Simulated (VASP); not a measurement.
# Gap, carriers and strain in GeI2, part 3 of 11

Aim: the gap of GeI2, the masses at its band edges and their response to strain. The start is a cell from a database of measured crystal structures.

VASP 6.6.1, plane waves and PAW; the level of theory is named at each step.

So far, least gap on mesh and path (eV): step 3 (bands on a dense mesh) 1.80.

The database entry behind the starting cell has ideal inner coordinates that were not refined, so it need not match the best structure at ambient conditions.

## 5. Bands with spin-orbit coupling

This step: PBEsol, spin-orbit coupling; plane waves and PAW (Ge_d, I) (VASP 6.6.1).

Spin-orbit coupling can split and shift the band edges, more so for heavy elements, so the bands are solved again with spinors.

Input file INCAR:

```
SYSTEM = GeI2
PREC = Accurate
ENCUT = 410
EDIFF = 1E-06
NELM = 100
ISMEAR = 0
SIGMA = 0.02
LREAL = .FALSE.
ALGO = Normal
GGA = PS
LNONCOLLINEAR = .TRUE.
MAGMOM = 0 0 0 0 0 0 0 0 0
NBANDS = 40
GGA_COMPAT = .FALSE.
LASPH = .TRUE.
LSORBIT = .TRUE.
LORBIT = 11
LWAVE = .FALSE.
LCHARG = .FALSE.
KPAR = 4
ISIF = 2
```

Input file POSCAR:

```
GeI2
1.0
    4.1300000360      0.0000000000      0.0000000000
   -2.0650000180      3.5766849490      0.0000000000
    0.0000000000      0.0000000000      6.7900000000
Ge I
1 2
Direct
    0.0000000000      0.0000000000      0.0000000000
    0.3333333330      0.6666666670      0.2583347488
    0.6666666670      0.3333333330      0.7416652512
```

Input file KPOINTS:

```
Automatic mesh
0
Gamma
8 8 4
0 0 0
```

Input file KPOINTS_OPT:

```
Line mode
16
Line-mode
Reciprocal
  0.00000000   0.00000000   0.00000000 GAMMA
  0.50000000   0.00000000   0.00000000 M

  0.50000000   0.00000000   0.00000000 M
  0.33333333   0.33333333   0.00000000 K

  0.33333333   0.33333333   0.00000000 K
  0.00000000   0.00000000   0.00000000 GAMMA

  0.00000000   0.00000000   0.00000000 GAMMA
  0.00000000   0.00000000   0.50000000 A

  0.00000000   0.00000000   0.50000000 A
  0.50000000   0.00000000   0.50000000 L

  0.50000000   0.00000000   0.50000000 L
  0.33333333   0.33333333   0.50000000 H

  0.33333333   0.33333333   0.50000000 H
  0.00000000   0.00000000   0.50000000 A

  0.50000000   0.00000000   0.50000000 L
  0.50000000   0.00000000   0.00000000 M

  0.33333333   0.33333333   0.00000000 K
  0.33333333   0.33333333   0.50000000 H
```

The projector-augmented-wave data sets are Ge_d and I (PBE family, release 64).

Started as:

```sh
$ mpirun -np 4 vasp_ncl
```

Output:

```text
[... set-up lines as in an earlier step ...]
 entering main loop
       N       E                     dE             d eps       ncg     rms          rms(c)
DAV:   1     0.230065908864E+03    0.23007E+03   -0.10755E+04  3752   0.186E+03
DAV:   2     0.288301061209E+02   -0.20124E+03   -0.19072E+03  2968   0.574E+02
DAV:   3    -0.755655090851E+01   -0.36387E+02   -0.35801E+02  3320   0.142E+02
DAV:   4    -0.966576094663E+01   -0.21092E+01   -0.21053E+01  3360   0.430E+01
DAV:   5    -0.973868394372E+01   -0.72923E-01   -0.72917E-01  3680   0.768E+00    0.694E+00
DAV:   6    -0.970585515828E+01    0.32829E-01   -0.65490E-02  3936   0.251E+00    0.438E+00
DAV:   7    -0.970447360638E+01    0.13816E-02   -0.27438E-02  3592   0.889E-01    0.242E+00
DAV:   8    -0.970530622742E+01   -0.83262E-03   -0.37905E-03  3328   0.386E-01    0.235E-01
DAV:   9    -0.970505900092E+01    0.24723E-03   -0.71902E-04  3368   0.254E-01    0.126E-01
DAV:  10    -0.970507880834E+01   -0.19807E-04   -0.19696E-04  3312   0.775E-02    0.533E-02
DAV:  11    -0.970508574519E+01   -0.69368E-05   -0.13629E-05  3496   0.291E-02    0.171E-02
DAV:  12    -0.970508649292E+01   -0.74773E-06   -0.13269E-06  2824   0.103E-02
   1 F= -.97050865E+01 E0= -.97050865E+01  d E =-.730333E-21  mag=    -0.0000    -0.0000    -0.0000
 Start KPOINTS_OPT (optional k-point list driver)
k-point batch [1-35\144]
       N       E                     dE             ncg
DAV:   1     0.468211815599E+03   -0.19141E+05     3712
DAV:   2    -0.668642615020E+04   -0.71546E+04     3016
DAV:   3    -0.793955634246E+04   -0.12531E+04     3376
DAV:   4    -0.801021739254E+04   -0.70661E+02     3352
DAV:   5    -0.801267920501E+04   -0.24618E+01     3680
DAV:   6    -0.801275494371E+04   -0.75739E-01     3856
DAV:   7    -0.801275657834E+04   -0.16346E-02     3880
DAV:   8    -0.801275663814E+04   -0.59798E-04     3768
DAV:   9    -0.801275664068E+04   -0.25376E-05     2392
DAV:  10    -0.801275664085E+04   -0.17190E-06     2176
[...]
k-point batch [141-144\144]
       N       E                     dE             ncg
DAV:   1     0.217923828469E+05   -0.31467E+04      448
DAV:   2     0.209940030327E+05   -0.79838E+03      328
DAV:   3     0.208467164630E+05   -0.14729E+03      368
DAV:   4     0.208376487625E+05   -0.90677E+01      384
DAV:   5     0.208373384681E+05   -0.31029E+00      416
DAV:   6     0.208373273591E+05   -0.11109E-01      432
DAV:   7     0.208373269419E+05   -0.41718E-03      424
DAV:   8     0.208373269316E+05   -0.10280E-04      408
DAV:   9     0.208373269311E+05   -0.47788E-06      264
```

Elapsed: 2.6 min, on 4 MPI ranks of Intel Xeon 6975P-C (Granite Rapids), shared host; peak memory 2 GiB.

From OUTCAR (step 5):

```text
   k-points           NKPTS =     35   k-points in BZ     NKDIM =     35   number of bands    NBANDS=     40

   NELECT =      28.0000    total number of electrons

 E-fermi :   4.0709

 k-point     1 :       0.0000    0.0000    0.0000
  band No.  band energies     occupation
    ...
     24       2.8008      1.00000
     25       2.8229      1.00000
     26       2.8229      1.00000
     27       2.9430      1.00000
     28       2.9430      1.00000
     29       5.8535      0.00000
     30       5.8535      0.00000
     31       6.3426      0.00000
     32       6.3426      0.00000
     33       6.5715      0.00000
    ...

  Total        0.6041355      0.6041355      0.3229526      0.0000000      0.0000000      0.0000000
  in kB        9.6503801      9.6503801      5.1588018      0.0000000      0.0000000      0.0000000
  external PRESSURE =       8.1531873 kB  Pullay stress =       0.0000000 kB

 POSITION                                       TOTAL-FORCE (eV/Angst)
 -----------------------------------------------------------------------------------
      0.00000      0.00000      0.00000        -0.000000      0.000000      0.000000
     -0.00000      2.38446      1.75409         0.000000     -0.000000      0.018830
      2.06500      1.19223      5.03591        -0.000000      0.000000     -0.018830
 -----------------------------------------------------------------------------------
    total drift:                               -0.000000     -0.000000     -0.000000

  FREE ENERGIE OF THE ION-ELECTRON SYSTEM (eV)
  ---------------------------------------------------
  free  energy   TOTEN  =        -9.7050864929 eV

  energy  without entropy=       -9.7050864929  energy(sigma->0) =       -9.70508649

 Spin-Orbit-Coupling matrix elements
 Ion:    1  E_soc:     -0.0149781
 Ion:    2  E_soc:     -0.2768695
 Ion:    3  E_soc:     -0.2768695

 magnetization (x)
# of ion       s       p       d       tot
------------------------------------------
    1        0.000  -0.000   0.000   0.000
    2       -0.000  -0.000  -0.000  -0.000
    3       -0.000  -0.000  -0.000  -0.000
--------------------------------------------------
tot         -0.000  -0.000  -0.000  -0.000

 magnetization (y)
# of ion       s       p       d       tot
------------------------------------------
    1        0.000   0.000  -0.000  -0.000
    2        0.000   0.000   0.000   0.000
    3        0.000   0.000  -0.000   0.000
--------------------------------------------------
tot          0.000   0.000   0.000   0.000

 magnetization (z)
# of ion       s       p       d       tot
------------------------------------------
    1       -0.000  -0.000  -0.000  -0.000
    2        0.000   0.000   0.000   0.000
    3        0.000   0.000   0.000   0.000
--------------------------------------------------
tot         -0.000  -0.000  -0.000  -0.000

[... 7 parts as in an earlier step ...]

[... 9 further parts left out ...]
```

LASPH is switched on together with spin-orbit coupling, so the change from the scalar run holds both.

This step gave:

| Quantity | Value |
| --- | --- |
| SCF cycles | 12 |
| bands | 40 |
| free energy (TOTEN) | -9.705 eV |
| Fermi energy | 4.071 eV |
| pressure | 0.8153 GPa |
| least gap on mesh and path | 1.655 eV |
| least direct gap on mesh and path | 1.655 eV |
| valence top at k | 0, 0, 0.5 |

The spin moment in the PAW sphere vanishes on all atoms.

On-site spin-orbit energy by atom:

| atom | on-site spin-orbit energy (eV) |
| --- | --- |
| Ge1 | -0.015 |
| I2 | -0.277 |
| I3 | -0.277 |

Electronic bands along the path, in eV, zero at the valence-band top; v1 is the highest filled band, c1 the lowest empty one:

| point | v4 | v3 | v2 | v1 | c1 | c2 | c3 | c4 |
| --- | --- | --- | --- | --- | --- | --- | --- | --- |
| Γ | -1.12 | -1.12 | -1.00 | -1.00 | 1.91 | 1.91 | 2.40 | 2.40 |
| 0.53 of the way | -1.07 | -1.07 | -0.44 | -0.44 | 2.20 | 2.20 | 2.86 | 2.86 |
| M | -1.43 | -1.43 | -0.74 | -0.74 | 2.14 | 2.14 | 2.92 | 2.92 |
| 0.47 of the way | -1.98 | -1.98 | -0.86 | -0.86 | 3.06 | 3.06 | 3.13 | 3.13 |
| K | -2.49 | -2.49 | -1.18 | -1.18 | 3.83 | 3.83 | 3.84 | 3.84 |
| 0.47 of the way | -1.36 | -1.36 | -0.50 | -0.50 | 2.83 | 2.83 | 2.99 | 2.99 |
| Γ | -1.12 | -1.12 | -1.00 | -1.00 | 1.91 | 1.91 | 2.40 | 2.40 |
| 0.47 of the way | -0.91 | -0.91 | -0.42 | -0.42 | 1.80 | 1.80 | 2.29 | 2.29 |
| A | -0.83 | -0.83 | 0.00 | 0.00 | 1.66 | 1.66 | 2.16 | 2.16 |
| 0.53 of the way | -1.46 | -1.46 | -0.74 | -0.74 | 2.69 | 2.69 | 3.17 | 3.17 |
| L | -1.63 | -1.63 | -1.29 | -1.29 | 2.50 | 2.50 | 2.85 | 2.85 |
| 0.53 of the way | -1.49 | -1.49 | -0.73 | -0.73 | 2.60 | 2.60 | 2.79 | 2.79 |
| H | -1.47 | -1.47 | -0.38 | -0.38 | 2.54 | 2.54 | 2.57 | 2.57 |
| 0.47 of the way | -1.66 | -1.66 | -0.35 | -0.35 | 2.46 | 2.46 | 3.37 | 3.37 |
| A | -0.83 | -0.83 | 0.00 | 0.00 | 1.66 | 1.66 | 2.16 | 2.16 |
| jump to L | -1.63 | -1.63 | -1.29 | -1.29 | 2.50 | 2.50 | 2.85 | 2.85 |
| 0.47 of the way | -1.51 | -1.51 | -1.20 | -1.20 | 2.51 | 2.51 | 3.16 | 3.16 |
| M | -1.43 | -1.43 | -0.74 | -0.74 | 2.14 | 2.14 | 2.92 | 2.92 |
| jump to K | -2.49 | -2.49 | -1.18 | -1.18 | 3.83 | 3.83 | 3.84 | 3.84 |
| 0.53 of the way | -1.91 | -1.91 | -0.75 | -0.75 | 3.11 | 3.11 | 3.12 | 3.12 |
| H | -1.47 | -1.47 | -0.38 | -0.38 | 2.54 | 2.54 | 2.57 | 2.57 |

Of the projections kept (Ge, I), the largest for each band there; the rest of the weight can lie on other orbitals:

| point | v4 | v3 | v2 | v1 | c1 | c2 | c3 | c4 |
| --- | --- | --- | --- | --- | --- | --- | --- | --- |
| Γ | I 0.82 | I 0.82 | I 0.97 | I 0.97 | Ge 0.62 | Ge 0.62 | Ge 0.65 | Ge 0.65 |
| M | I 0.93 | I 0.93 | I 0.83 | I 0.83 | Ge 0.63 | Ge 0.63 | Ge 0.61 | Ge 0.61 |
| K | I 0.95 | I 0.95 | I 0.72 | I 0.72 | I 0.51 | I 0.51 | Ge 0.51 | Ge 0.51 |
| Γ | I 0.82 | I 0.82 | I 0.97 | I 0.97 | Ge 0.62 | Ge 0.62 | Ge 0.65 | Ge 0.65 |
| A | I 0.97 | I 0.97 | I 0.72 | I 0.72 | Ge 0.69 | Ge 0.69 | Ge 0.73 | Ge 0.73 |
| L | I 0.89 | I 0.89 | I 0.85 | I 0.85 | Ge 0.60 | Ge 0.60 | I 0.52 | I 0.52 |

## 6. Effective masses with spin-orbit coupling

The masses are taken again with the coupling, at the edges of the step before.

Changes to INCAR since step 5:

```diff
@@ -3,3 +3,3 @@
 ENCUT = 410
-EDIFF = 1E-06
+EDIFF = 1E-08
 NELM = 100
@@ -20,2 +20 @@
 KPAR = 4
-ISIF = 2
```

POSCAR is that of step 5.

KPOINTS is that of step 5.

Input file KPOINTS_OPT:

```
points round the band edges
26
Reciprocal
  0.0000000000   0.0000000000   0.5000000000 1
  0.0000000000   0.0000000000   0.5000000000 1
 -0.0052584794   0.0026292397   0.5000000000 1
  0.0052584794  -0.0026292397   0.5000000000 1
  0.0000000000  -0.0045539767   0.5000000000 1
  0.0000000000   0.0045539767   0.5000000000 1
  0.0000000000   0.0000000000   0.4913547035 1
  0.0000000000   0.0000000000   0.5086452965 1
 -0.0197192976   0.0098596488   0.5000000000 1
  0.0197192976  -0.0098596488   0.5000000000 1
  0.0000000000  -0.0170774127   0.5000000000 1
  0.0000000000   0.0170774127   0.5000000000 1
  0.0000000000   0.0000000000   0.4675801381 1
  0.0000000000   0.0000000000   0.5324198619 1
 -0.0052584794   0.0026292397   0.5000000000 1
  0.0052584794  -0.0026292397   0.5000000000 1
  0.0000000000  -0.0045539767   0.5000000000 1
  0.0000000000   0.0045539767   0.5000000000 1
  0.0000000000   0.0000000000   0.4913547035 1
  0.0000000000   0.0000000000   0.5086452965 1
 -0.0197192976   0.0098596488   0.5000000000 1
  0.0197192976  -0.0098596488   0.5000000000 1
  0.0000000000  -0.0170774127   0.5000000000 1
  0.0000000000   0.0170774127   0.5000000000 1
  0.0000000000   0.0000000000   0.4675801381 1
  0.0000000000   0.0000000000   0.5324198619 1
```

Started as:

```sh
$ mpirun -np 4 vasp_ncl
```

Output:

```text
[... set-up lines as in an earlier step ...]
 entering main loop
       N       E                     dE             d eps       ncg     rms          rms(c)
[... 11 cycles as in an earlier step ...]
DAV:  12    -0.970508649878E+01   -0.75359E-06   -0.13856E-06  3368   0.103E-02    0.633E-03
DAV:  13    -0.970508807171E+01   -0.15729E-05   -0.10694E-06  3328   0.683E-03    0.157E-03
DAV:  14    -0.970508811764E+01   -0.45933E-07   -0.28534E-08  3488   0.158E-03    0.101E-03
DAV:  15    -0.970508809931E+01    0.18332E-07   -0.16953E-08  2680   0.641E-04    0.325E-04
DAV:  16    -0.970508808908E+01    0.10230E-07   -0.64238E-09  2624   0.453E-04    0.143E-04
DAV:  17    -0.970508808593E+01    0.31482E-08   -0.46857E-10  2072   0.164E-04
   1 F= -.97050881E+01 E0= -.97050881E+01  d E =-.750310E-21  mag=    -0.0000    -0.0000     0.0000
 Start KPOINTS_OPT (optional k-point list driver)
k-point batch [1-26\26]
       N       E                     dE             ncg
DAV:   1     0.799715740024E+03   -0.32372E+04     2728
DAV:   2    -0.453205811022E+04   -0.53318E+04     2328
DAV:   3    -0.549147552540E+04   -0.95942E+03     2512
DAV:   4    -0.554552223100E+04   -0.54047E+02     2464
DAV:   5    -0.554730151367E+04   -0.17793E+01     2688
DAV:   6    -0.554735843023E+04   -0.56917E-01     2920
DAV:   7    -0.554735984618E+04   -0.14159E-02     2656
DAV:   8    -0.554735991051E+04   -0.64333E-04     2952
DAV:   9    -0.554735991297E+04   -0.24574E-05     2624
DAV:  10    -0.554735991313E+04   -0.16256E-06     2128
DAV:  11    -0.554735991314E+04   -0.86930E-08     1560
```

The job ended after 95 s (4 MPI ranks; peak memory 2 GiB; 6.3 min of CPU time).

From OUTCAR (step 6):

```text
   NELECT =      28.0000    total number of electrons

 E-fermi :   4.0712

 k-point     1 :       0.0000    0.0000    0.0000
  band No.  band energies     occupation
    ...
     24       2.8010      1.00000
     25       2.8232      1.00000
     26       2.8232      1.00000
     27       2.9432      1.00000
     28       2.9432      1.00000
     29       5.8539      0.00000
     30       5.8539      0.00000
     31       6.3429      0.00000
     32       6.3429      0.00000
     33       6.5719      0.00000
    ...

  Total        0.6101296      0.6101296      0.3293958      0.0000000     -0.0000000      0.0000000
  in kB        9.7461290      9.7461290      5.2617245      0.0000000     -0.0000000      0.0000000
  external PRESSURE =       8.2513275 kB  Pullay stress =       0.0000000 kB

 POSITION                                       TOTAL-FORCE (eV/Angst)
 -----------------------------------------------------------------------------------
      0.00000      0.00000      0.00000        -0.000000      0.000000      0.000000
     -0.00000      2.38446      1.75409         0.000000     -0.000000      0.018798
      2.06500      1.19223      5.03591        -0.000000      0.000000     -0.018798
 -----------------------------------------------------------------------------------
    total drift:                               -0.000000     -0.000000      0.000000

  FREE ENERGIE OF THE ION-ELECTRON SYSTEM (eV)
  ---------------------------------------------------
  free  energy   TOTEN  =        -9.7050880859 eV

  energy  without entropy=       -9.7050880859  energy(sigma->0) =       -9.70508809

 Spin-Orbit-Coupling matrix elements
 Ion:    1  E_soc:     -0.0149781
 Ion:    2  E_soc:     -0.2768618
 Ion:    3  E_soc:     -0.2768618

 magnetization (x)
# of ion       s       p       d       tot
------------------------------------------
    1       -0.000   0.000   0.000   0.000
    2        0.000   0.000  -0.000   0.000
    3        0.000   0.000  -0.000   0.000
--------------------------------------------------
tot          0.000   0.000  -0.000   0.000

 magnetization (y)
# of ion       s       p       d       tot
------------------------------------------
    1        0.000   0.000   0.000   0.000
    2        0.000  -0.000  -0.000  -0.000
    3        0.000   0.000  -0.000   0.000
--------------------------------------------------
tot          0.000   0.000  -0.000   0.000

[... 10 parts as in an earlier step ...]

[... 8 further parts left out ...]
```

Numbers from this step:

- SCF cycles: 17
- pressure: 0.8251 GPa

The spin moment in the PAW sphere vanishes on all atoms.

On-site spin-orbit energy by atom:

| atom | on-site spin-orbit energy (eV) |
| --- | --- |
| Ge1 | -0.015 |
| I2 | -0.277 |
| I3 | -0.277 |

Central differences; holes have negative curvature. Effective masses along the Cartesian axes:

| edge | band from the gap | direction | step (Å⁻¹) | mass (electron masses) |
| --- | --- | --- | --- | --- |
| VBM | -1 | x | 0.008 | -3.121 |
| VBM | -2 | x | 0.008 | -3.121 |
| VBM | -1 | y | 0.008 | -3.121 |
| VBM | -2 | y | 0.008 | -3.121 |
| VBM | -1 | z | 0.008 | -0.485 |
| VBM | -2 | z | 0.008 | -0.485 |
| VBM | -1 | x | 0.03 | -3.118 |
| VBM | -2 | x | 0.03 | -3.118 |
| VBM | -1 | y | 0.03 | -3.117 |
| VBM | -2 | y | 0.03 | -3.117 |
| VBM | -1 | z | 0.03 | -0.4861 |
| VBM | -2 | z | 0.03 | -0.4861 |
| CBM | 1 | x | 0.008 | 0.1739 |
| CBM | 2 | x | 0.008 | 0.1739 |
| CBM | 1 | y | 0.008 | 0.1739 |
| CBM | 2 | y | 0.008 | 0.1739 |
| CBM | 1 | z | 0.008 | 1.121 |
| CBM | 2 | z | 0.008 | 1.121 |
| CBM | 1 | x | 0.03 | 0.1768 |
| CBM | 2 | x | 0.03 | 0.1768 |
| CBM | 1 | y | 0.03 | 0.1768 |
| CBM | 2 | y | 0.03 | 0.1768 |
| CBM | 1 | z | 0.03 | 1.127 |
| CBM | 2 | z | 0.03 | 1.127 |

(Continued in part 4 of 11.)

[Lines on the potential files, build, host, timing and source positions are cut from VASP's logs without a mark.]

[Logs are printed without paths, hosts, clocks, repeated set-up lines and the standing remarks that a program may print on its own settings, such as how far it seeks lower states.]

[Hosts, paths, dates, database ids (printed as entryN), source tags and the programs' standing remarks are cut or masked in the printed files.]

[In band tables of VASP the shares of atoms and orbitals are scaled to a sum of 1 inside the atoms' spheres.]
